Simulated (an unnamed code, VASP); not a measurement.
# K2MgH4: VASP beside the unnamed code, part 2 of 2

Wanted: the spread between two codes on one cell, functional and k mesh. The cell is taken from a series of runs on this material, whose earlier steps may have relaxed, scaled, displaced or heated it; both programs get it as it stands.

VASP 6.6.1 and the unnamed code.

So far. Step 2 (VASP: single point, HSE06): The run ends at a pressure of -1.10 GPa, with forces up to 0.11 eV/Å.

### Step 3. The unnamed code: single point, HSE06

Level of this step: the unnamed code beside VASP: Kohn-Sham DFT, plane waves, HSE06 (unnamed code).

Unnamed-code runs on PAW files that the input asks for by source.

The same cell, functional and mesh now go to the unnamed code, which takes its cutoff from its data sets.

File input.yaml:

```yaml
crystal:
  lattice:
    - [-2.0446063349, 2.0446063349, 6.8854819663]
    - [2.0446063349, -2.0446063349, 6.8854819663]
    - [2.0446063349, 2.0446063349, -6.8854819663]
  atoms:
    - { symbol: K, position: [0.3605882374, 0.3605882374, 0.0] }
    - { symbol: K, position: [0.6394117626, 0.6394117626, 0.0] }
    - { symbol: Mg, position: [0.0, 0.0, 0.0] }
    - { symbol: H, position: [0.1452728889, 0.1452728889, 0.0] }
    - { symbol: H, position: [0.8547271111, 0.8547271111, 0.0] }
    - { symbol: H, position: [0.5, 0.0, 0.5] }
    - { symbol: H, position: [0.0, 0.5, 0.5] }
kpoints:
  mp_grid: { grid: [4, 4, 4] }
hamiltonian:
  xc: hse06
  pseudopotentials: { kind: paw, source: dft }
scf:
  occupations: { method: fixed }
  n_extra_bands: 6
  lower_state_search: "off"
  convergence: { dr2_threshold: 1.0e-09 }
output:
  eigenvalues: true
```

The run is started by

```
> dft run input.yaml --threads 8 --pin off --max-ram 18432MiB --backend cpu --events-out ev --progress --plain --runs-dir out
```

Numbers of over 12 decimals in the logs are rounded to 6 here.

Log:

```text
basis.fft_grid_basis auto: the FFT boxes are laid along the combinations [[1, 0, 1], [0, 1, 1], [0, 0, 1]] of the cell's own vectors, 4.089, 4.089 and 7.468 Å long. The dense box has 40×40×72 points. Along the cell's own vectors, as sized, it would have 72×72×72, 3.24 times as many. Of the 16 symmetry operations that the crystal satisfies within crystal.symmetry.tolerance (time reversal apart; of a slab, those that k [...]
scf.n_extra_bands = 6 over 16 filled bands (N_el = 32.0): the run solves 22 bands
Engine: dft, aarch64-unknown-linux-gnu
Pseudopotentials: kind: paw
Pseudopotential: K, paw, valence charge 9, recommended cutoff 390 eV (normal), K.paw
Pseudopotential: Mg, paw, valence charge 10, recommended cutoff 620 eV (normal), Mg.paw
Pseudopotential: H, paw, valence charge 1, recommended cutoff 800 eV (normal), H.paw
Functional definition: HSE06
  parameter a = 0.25
  parameter omega = 0.11/bohr
  exchange = pbe_x - a*pbe_x_sr(omega) + a*exact_x_sr(omega)
  correlation = pbe_c
davidson cushion auto → on  (no smearing: the cushion is to keep the highest requested band from converging to the state above it; pin scf.eigensolver.cushion to override)
Crystal: 7 atoms, lattice volume = 115.137 Å³
Basis set: ecut = 800 eV, 5887 PW (Γ), FFT grids on a1+a3, a2+a3, a3
Bands: 22, of which v1, the nominal top of the filled ones, is band 16 counted from 1 (15 counted from 0)
Symmetry: 16 space group operations
Space group: I4/mmm (ITA 139), of the structure as read, at distance tolerance 4.9e-5 Å
k-points: 13 of 64
Non-local potential: K, projectors of the file, l = 0: 2, l = 1: 2, l = 2: 2, l = 3: 1
Non-local potential: Mg, projectors of the file, l = 0: 2, l = 1: 3, l = 2: 1, l = 3: 1
Non-local potential: H, projectors of the file, l = 0: 2, l = 1: 1, l = 2: 1
PAW form: soft (Blöchl's): semilocal exchange-correlation on the pseudo side does not see the compensation charge
PAW frozen core: K, regenerated for the run's functional, and the local potential with it (the file was generated under x = pbe(κ = 0.804, μ = 0.219515), c = pbe(β = 0.066725))
PAW frozen core: Mg, regenerated for the run's functional, and the local potential with it (the file was generated under x = pbe(κ = 0.804, μ = 0.219515), c = pbe(β = 0.066725))
PAW one-centre angular grid: K, 194 points (default); XC on 64 Gauss nodes
PAW one-centre angular grid: Mg, 194 points (default); XC on 64 Gauss nodes
PAW one-centre angular grid: H, 110 points (default); XC on 64 Gauss nodes
Initial density: superposition of atomic densities (chi_scale 0.1, normalization cell, long waves kept (reshape's long-wave potential 0.16 eV rms))
Initial wavefunctions: pseudopotential atomic-orbital guess
Functional: x = pbe(κ = 0.804, μ = 0.219515), c = pbe(β = 0.066725), warm-up for x = pbe(κ = 0.804, μ = 0.219515) + 0.25 (exact − pbe) at short range (hse, ω = 0.207870 Å⁻¹), c = pbe(β = 0.066725); HSE06 as pw.x's `hse` composes it (authors' and Libxc's form: `xc: wpbeh`)
SCF iter   1: F=—  HF=-5065.576254 eV  |F-HF|=—  |Δ(HF+E_count)|=         —  Δρ=5.61e-2  dr2=3.81e0  ethr=1.00e-1  ⟨swp⟩=8.2  Hψ=1011  notcnv=0
preconditioner: auto → none  [insulator: Δε(μ)=4.448 eV  Ē_g=13.977 eV  n_scr=24 (ndim 8)  ℏωp=15.5 eV  f_vac=0.000]
iter 2 solved again at ethr=8.07e-4 eV; its pass at ethr=1.19e-2 eV (dr2=2.58e-1 eV) is discarded
SCF iter   2: F=—  HF=-5064.310192 eV  |F-HF|=—  |Δ(HF+E_count)|=    1.27e0  Δρ=1.32e-2  dr2=2.59e-1  ethr=8.07e-4  ⟨swp⟩=4.7  Hψ=1454  notcnv=0  defer=8
SCF iter   3: F=—  HF=-5064.255075 eV  |F-HF|=—  |Δ(HF+E_count)|=   5.51e-2  Δρ=2.72e-3  dr2=5.39e-3  ethr=8.07e-4  ⟨swp⟩=4.2  Hψ=760  notcnv=0  defer=3
SCF iter   4: F=-5064.260404 eV  HF=-5064.260239 eV  |F-HF|=1.65e-4  |Δ(HF+E_count)|=   5.16e-3  Δρ=8.32e-4  dr2=6.09e-4  ethr=1.68e-5  ⟨swp⟩=5.0  Hψ=884  notcnv=0  defer=4
SCF 1 stopped early in 4 iterations: F = -5064.260404 eV  dr2 = 6.09e-4
  greatest PAW one-centre occupation: 0.986 electrons in one spin orbital (limit 2), on the Mg atom at site 2 (counted from 0), in its partial waves of l = 0
Initial density: handed on by an earlier stage of this run
Initial wavefunctions: those handed on with the density
Functional: x = pbe(κ = 0.804, μ = 0.219515) + 0.25 (exact − pbe) at short range (hse, ω = 0.207870 Å⁻¹), c = pbe(β = 0.066725); HSE06 as pw.x's `hse` composes it (authors' and Libxc's form: `xc: wpbeh`)
Exchange kernel: α = 0.2500, screened, ω = 0.2079 Å⁻¹, Wigner–Seitz truncation, v(0) = 1040.0715 eV·Å³, q-mesh 4×4×4, nearest image of the exchange supercell L = 16.36 Å, pair-density grid 40×40×64, without the augmentation charges, whose exchange is taken in its separable form by FFT convolution over the k-point mesh (the finest that the files' search goes to), smooth part of the exact exchange by density-matrix convolution
Frozen-core exchange: fock
SCF iter   1: F=—  HF=-5066.599462 eV  |F-HF|=—  |Δ(HF+E_count)|=         —  Δρ=3.23e-3  dr2=5.58e-3  ethr=1.90e-5  ⟨swp⟩=6.4  Hψ=1251  notcnv=0
preconditioner: auto → none  [insulator: Δε(μ)=4.433 eV  Ē_g=15.698 eV  n_scr=24 (ndim 8)  ℏωp=15.5 eV  f_vac=0.055]
SCF iter   2: F=—  HF=-5066.599336 eV  |F-HF|=—  |Δ(HF+E_count)|=   1.26e-4  Δρ=1.11e-3  dr2=8.72e-4  ethr=1.59e-5  ⟨swp⟩=3.3  Hψ=772  notcnv=0
SCF iter   3: F=—  HF=-5066.604042 eV  |F-HF|=—  |Δ(HF+E_count)|=   4.71e-3  Δρ=4.37e-4  dr2=1.77e-4  ethr=1.49e-6  ⟨swp⟩=4.3  Hψ=970  notcnv=0
SCF iter   4: F=—  HF=-5066.604018 eV  |F-HF|=—  |Δ(HF+E_count)|=   2.40e-5  Δρ=6.95e-5  dr2=1.21e-5  ethr=5.28e-7  ⟨swp⟩=3.2  Hψ=771  notcnv=0
SCF iter   5: F=—  HF=-5066.604090 eV  |F-HF|=—  |Δ(HF+E_count)|=   7.20e-5  Δρ=6.51e-5  dr2=5.79e-6  ethr=1.41e-8  ⟨swp⟩=5.2  Hψ=1036  notcnv=0
SCF iter   6: F=-5066.604088 eV  HF=-5066.604088 eV  |F-HF|=1.01e-9  |Δ(HF+E_count)|=   2.06e-6  Δρ=6.29e-6  dr2=2.28e-7  ethr=1.41e-8  ⟨swp⟩=3.2  Hψ=761  notcnv=0
SCF 2 stopped early in 6 iterations: F = -5066.604088 eV  dr2 = 2.28e-7
  greatest PAW one-centre occupation: 0.987 electrons in one spin orbital (limit 2), on the Mg atom at site 2 (counted from 0), in its partial waves of l = 0
hybrid outer 1: dexx = +5.153e-3 eV, tail = 2.83e-6 eV
Exchange kernel: α = 0.2500, screened, ω = 0.2079 Å⁻¹, Wigner–Seitz truncation, v(0) = 1040.0715 eV·Å³, q-mesh 4×4×4, nearest image of the exchange supercell L = 16.36 Å, pair-density grid 40×40×64, without the augmentation charges, whose exchange is taken in its separable form by FFT convolution over the k-point mesh (the finest that the files' search goes to), smooth part of the exact exchange by density-matrix convolution
Frozen-core exchange: fock
SCF iter   1: F=—  HF=-5066.604024 eV  |F-HF|=—  |Δ(HF+E_count)|=         —  Δρ=1.63e-5  dr2=1.79e-7  ethr=4.43e-8  ⟨swp⟩=3.8  Hψ=754  notcnv=0
preconditioner: auto → none  [insulator: Δε(μ)=4.469 eV  Ē_g=15.731 eV  n_scr=24 (ndim 8)  ℏωp=15.5 eV  f_vac=0.066]
iter 2 solved again at ethr=2.28e-11 eV; its pass at ethr=4.79e-10 eV (dr2=7.31e-9 eV) is discarded
SCF iter   2: F=—  HF=-5066.604024 eV  |F-HF|=—  |Δ(HF+E_count)|=   4.38e-8  Δρ=6.14e-6  dr2=1.21e-8  ethr=2.28e-11  ⟨swp⟩=2.8  Hψ=1525  notcnv=0  defer=1
SCF iter   3: F=—  HF=-5066.604024 eV  |F-HF|=—  |Δ(HF+E_count)|=   3.81e-8  Δρ=1.74e-6  dr2=1.89e-9  ethr=2.28e-11  ⟨swp⟩=5.6  Hψ=971  notcnv=0  defer=4
SCF iter   4: F=-5066.604024 eV  HF=-5066.604024 eV  |F-HF|=2.00e-11  |Δ(HF+E_count)|=  8.18e-10  Δρ=2.38e-7  dr2=5.68e-11  ethr=5.14e-12  ⟨swp⟩=3.2  Hψ=811  notcnv=0
SCF 3 converged in 4 iterations: F = -5066.604024 eV  dr2 = 5.68e-11
hybrid outer 2: dexx = +4.703e-8 eV, tail = 5.32e-10 eV, Δε = 1.32e-3 eV (about 2.08e-5 eV left of the loop's levels)
hybrid SCF converged: 2 outer / 10 inner (+4 warm-up), last move |dexx| = 4.70e-8 eV, tail = 5.32e-10 eV
Stability not checked: this state was not tested for a lower state beside it, because the functional holds exact exchange (a hybrid, or Hartree-Fock), whose exchange loop this test does not read (fock_operator; see scf.lower_state_search)
Free energy (F): -5066.604024 eV
Frozen-core exchange: fock
Harris-Foulkes:  -5066.604024 eV  (|F-HF|=2.00e-11)
Internal energy: -5066.604024 eV  (E = F + TS)
E sigma→0 (E₀):  -5066.604024 eV
Fermi energy:    1.346087 eV
--- Per-component energies (eV) ---
  E_band       = -675.552533
  E_kinetic    = 726.771927
  E_local      = -3323.055934  (includes V_loc(G=0)·N_el)
  E_nonlocal   = 260.890540
  E_hartree    = 1131.267187
  E_xc         = -267.638539
  E_vxc        = -331.313516  (∫ρ·V_xc dr)
  E_exx        = -106.300309  (= α·E_x^exact, valence–valence)
  E_paw        = -1835.301329  (= ΣΔE_a)
  E_vpaw       = -58.779216  (= ΣTr[D̂ρ^β])
  E_aug_tail   = -0.000111  (compensation charges beyond the density's cutoff)
  E_ewald      = -1652.919528
  E_core_change = -0.317928  (= ΣΔE_core)
  E_smearing   = -0.000000  (= −TS)
  E_closure    = 0.000000  (closes the sum)
  Σ components = -5066.604024   (vs F -5066.604024, Δ=9.09e-13)
--- Band table (eV; the first three rows and the last of 13) ---
  k-point 0: bands = [... 12 lower, -3.5429, -0.2477, 0.7901, 1.3397, 7.4259, 8.2411, 8.2411, 8.3793, ... 2 higher]
  k-point 1: bands = [... 12 lower, -2.5036, 0.2020, 0.2611, 0.8662, 5.8146, 7.8313, 7.9681, 9.1179, ... 2 higher]
  k-point 2: bands = [... 12 lower, -0.4804, -0.4795, -0.4364, 0.1820, 6.6509, 7.4875, 7.5240, 7.5944, ... 2 higher]
  k-point 12: bands = [... 12 lower, -3.3439, -0.8810, 1.1993, 1.3303, 7.4261, 8.2632, 8.2632, 9.3451, ... 2 higher]
```

It took 35 s on 8 threads of Arm Neoverse V1, shared host; peak memory 7.9 GiB.

The column dr2 measures how far the density is from self-consistency, as an energy; F and HF (Harris–Foulkes) agree once it is small.

### Step 4. Differences

Known differences besides the potentials themselves: exact exchange at q = 0 is treated differently, which shows on coarse meshes; VASP keeps PBE cores, the unnamed code makes them for the functional; fixed occupations in the unnamed code, narrow Gaussian smearing in VASP; the data sets hold 32 valence electrons in the unnamed code (on PAW files that the input asks for by source) and 24 in VASP; the cutoff is 800 eV in the unnamed code and 400 eV in VASP; VASP takes a coarser grid for exact exchange (PRECFOCK = Fast). Total energies have different zeros and are not compared.

Compared:

| quantity | unnamed code | VASP | difference |
| --- | --- | --- | --- |
| gap on the k mesh (eV) | 4.469 | 4.452 | +0.017 |

A gap on the mesh is an upper bound, since the band edges may lie between its points.

### Step 5. What came out

| Quantity | Value |
| --- | --- |
| difference in gap on the k mesh (single point, HSE06) | 0.017 eV |

What this shows: The difference in gap on the k mesh is 0.017 eV (single point, HSE06), within the 0.08 eV picked in this series as the mark of a large difference. The data sets hold unlike numbers of valence electrons (32 in the unnamed code and 24 in VASP), so part of the differences may come from the potentials. Such differences can come from data sets, numerical settings and the points named under the comparisons, not from the functional's error against experiment.

[Lines on the potential files, build, host, timing and source positions are cut from VASP's logs without a mark.]

[Logs are printed without paths, hosts, clocks, repeated set-up lines and the standing remarks that a program may print on its own settings, such as how far it seeks lower states.]

[Hosts, paths, dates, database ids (printed as entryN), source tags and the programs' standing remarks are cut or masked in the printed files.]

[VASP runs that did not converge can be left out without a line of their own.]
